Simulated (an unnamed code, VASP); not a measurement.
**HC28N3: VASP beside the unnamed code**

Wanted: the spread between two codes on one cell, functional and k mesh. The cell is taken from a series of runs on this material, whose earlier steps may have relaxed, scaled, displaced or heated it; both programs get it as it stands.

Method: plane waves, with VASP 6.6.1 beside it; HSE06, in the unnamed code.

## 1. The starting structure

The cell holds 32 atoms: 28 C, 3 N and 1 H. Cell: a = 6.186 Å, b = 6.186 Å, c = 6.186 Å, α = 109.5°, β = 109.5°, γ = 109.5°. It derives from C (C (Fd-3m)). Nearest the centre at fractional (0.464, 0.464, 0.464): H32 at 0.59 Å, N30 at 1.64 Å, N29 at 1.64 Å, N31 at 1.65 Å, C28 at 1.88 Å, C5 at 2.35 Å, C2 at 2.35 Å, C6 at 2.35 Å.

## 2. VASP: single point, HSE06

With cell and atoms fixed, the geometry can't cause a difference; cores, projectors, grids and the points listed under the comparison can.

Lines of VASP's logs that name or quote its potential files are left out.

The run reads the wave functions of an earlier VASP run, which isn't shown here.

INCAR

```
SYSTEM = HC28N3
PREC = Accurate
ENCUT = 520
EDIFF = 1E-06
NELM = 100
ISMEAR = -1
SIGMA = 0.01
LREAL = Auto
ALGO = Normal
LHFCALC = .TRUE.
AEXX = 0.25
GGA = PE
HFSCREEN = 0.208
LASPH = .TRUE.
NBANDS = 86
PRECFOCK = Fast
LORBIT = 11
LWAVE = .FALSE.
LCHARG = .FALSE.
ISIF = 2
```

POSCAR

```
HC28N3
1.0
   -3.5715817551      3.5715817551      3.5715817551
    3.5715817551     -3.5715817551      3.5715817551
    3.5715817551      3.5715817551     -3.5715817551
C N H
28 3 1
Direct
    0.9993439882      0.9997581018      0.4989304354
    0.0009125502      0.2580635962      0.2573686931
    0.9993440426      0.4996273404      0.9990631474
    0.0019582180      0.7550616766      0.7543655192
    0.2576497332      0.0013238102      0.2573683125
    0.2576493466      0.2580628073      0.0006297007
    0.2424843572      0.4987904184      0.7408798423
    0.2424840483      0.7415740915      0.4980953906
    0.4992128636      0.9997590182      0.9990634974
    0.4983758916      0.2428954486      0.7408774514
    0.4983765374      0.7415744838      0.2422015177
    0.7546495008      0.0023719460      0.7543677654
    0.7411608712      0.2428962992      0.4980943456
    0.7411599012      0.4987901490      0.2422008575
    0.7546467702      0.7550606932      0.0016735839
    0.0057408083      0.0061531202      0.2562866613
    0.0057425560      0.2569848220      0.0054603503
    0.9945797511      0.4993822594      0.7499631045
    0.9945790915      0.7506583135      0.4986859416
    0.2565692811      0.0061541950      0.0054601670
    0.2481425383      0.2485552886      0.7409718670
    0.2481438311      0.7416679535      0.2478615701
    0.4989691821      0.9949938156      0.7499634639
    0.4989686815      0.7506588203      0.9942972073
    0.7502448498      0.9949937030      0.4986878373
    0.7412550726      0.2485564439      0.2478608734
    0.7502433749      0.4993814659      0.9942970538
    0.7680485491      0.7684608236      0.7677646251
    0.2238485257      0.4996139521      0.4989195586
    0.4991989437      0.2242622313      0.4989167502
    0.4991984563      0.4996134359      0.2235655861
    0.5592292240      0.5596473223      0.5589399961
```

KPOINTS

```
Automatic mesh
0
Gamma
1 1 1
0 0 0
```

Potentials, in the order of the species: C, N and H (PBE family, release 64).

Started as:

```bash
$ export OMP_NUM_THREADS=4
$ mpirun -np 1 vasp_gam
```

Numbers of over 12 decimals in the logs are rounded to 6 here.

The log of the run:

```text
[banner, memory and clock lines left out]
running    1 mpi-ranks, on    1 nodes
[...]
Offloading initialized ...    1 GPUs detected
[...]
LDA part: xc-table for (Slater+PW92), standard interpolation
 found WAVECAR, reading the header
 POSCAR, INCAR and KPOINTS ok, starting setup
[...]
reading WAVECAR
 the WAVECAR file was read successfully
 initial charge from wavefunction
 entering main loop
       N       E                     dE             d eps       ncg     rms          rms(c)
DAV:   1    -0.323515832283E+03   -0.32352E+03   -0.41648E+00   184   0.812E+00    0.288E+00
DAV:   2    -0.323527619748E+03   -0.11787E-01   -0.96713E-02   208   0.120E+00    0.172E+00
DAV:   3    -0.323516759650E+03    0.10860E-01   -0.95110E-03   200   0.385E-01    0.935E-01
DAV:   4    -0.323513952297E+03    0.28074E-02   -0.40978E-03   210   0.234E-01    0.485E-01
[...]
DAV:   8    -0.323512930031E+03    0.16384E-04   -0.93086E-06   200   0.126E-02    0.413E-02
DAV:   9    -0.323512925453E+03    0.45785E-05   -0.25453E-06   138   0.713E-03    0.231E-02
DAV:  10    -0.323512924534E+03    0.91833E-06   -0.12615E-06   120   0.493E-03
   1 F= -.32351292E+03 E0= -.32351292E+03  d E =-.152629E-10
```

OUTCAR, selected parts (step 2):

```text
  Total       -8.4647407     -8.4647407     -8.4739583     -3.2329268     -3.2300399     -3.2300401
  in kB      -74.4187657    -74.4187657    -74.4998033    -28.4226572    -28.3972768    -28.3972783
  external PRESSURE =     -74.4457782 kB  Pullay stress =       0.0000000 kB

 POSITION                                       TOTAL-FORCE (eV/Angst)
 -----------------------------------------------------------------------------------
      1.78345      1.78049      5.35799         0.003179      0.003179      0.030940
      1.83765      0.00078      0.00574        -0.072469     -0.072664     -0.070297
      1.78346      5.35301      1.78546         0.001022      0.025284      0.007104
      5.38405      0.00451      0.00948         0.117351     -0.070679     -0.070126
      0.00372      1.83470      0.00573        -0.072664     -0.072469     -0.070297
      0.00373      0.00077      1.83966        -0.070596     -0.070596     -0.074340
      3.56153      1.73069      0.00141         0.015789      0.067532     -0.022092
      3.56153     -0.00355      1.73566         0.015484     -0.023007      0.064905
      5.35598      1.78050      1.78546         0.025284      0.001022      0.007104
      1.73364      3.55857      0.00141         0.067532      0.015789     -0.022092
      1.73364     -0.00356      3.56354         0.066907     -0.022361      0.014034
      0.00747      5.38111      0.00948        -0.070679      0.117351     -0.070126
     -0.00061      3.55858      1.73566        -0.023007      0.015484      0.064905
     -0.00060      1.73068      3.56354        -0.022361      0.066907      0.014034
[...]
-----------------------------------------------------------------------------------
    total drift:                               -0.026507     -0.027421     -0.019418

  FREE ENERGIE OF THE ION-ELECTRON SYSTEM (eV)
  ---------------------------------------------------
  free  energy   TOTEN  =      -323.5129245342 eV

  energy  without entropy=     -323.5129245342  energy(sigma->0) =     -323.51292453

[... 3 further parts left out ...]
[key lines of the parts left out:]
E-fermi :   9.1181
```

The run ends at a pressure of -7.44 GPa, with forces up to 4.5 eV/Å.

[end of part 1 of 2]

[Lines on the potential files, build, host, timing and source positions are cut from VASP's logs without a mark.]

[Logs are printed without paths, hosts, clocks, repeated set-up lines and the standing remarks that a program may print on its own settings, such as how far it seeks lower states.]

[Hosts, paths, dates, database ids (printed as entryN), source tags and the programs' standing remarks are cut or masked in the printed files.]

[VASP runs that did not converge can be left out without a line of their own.]
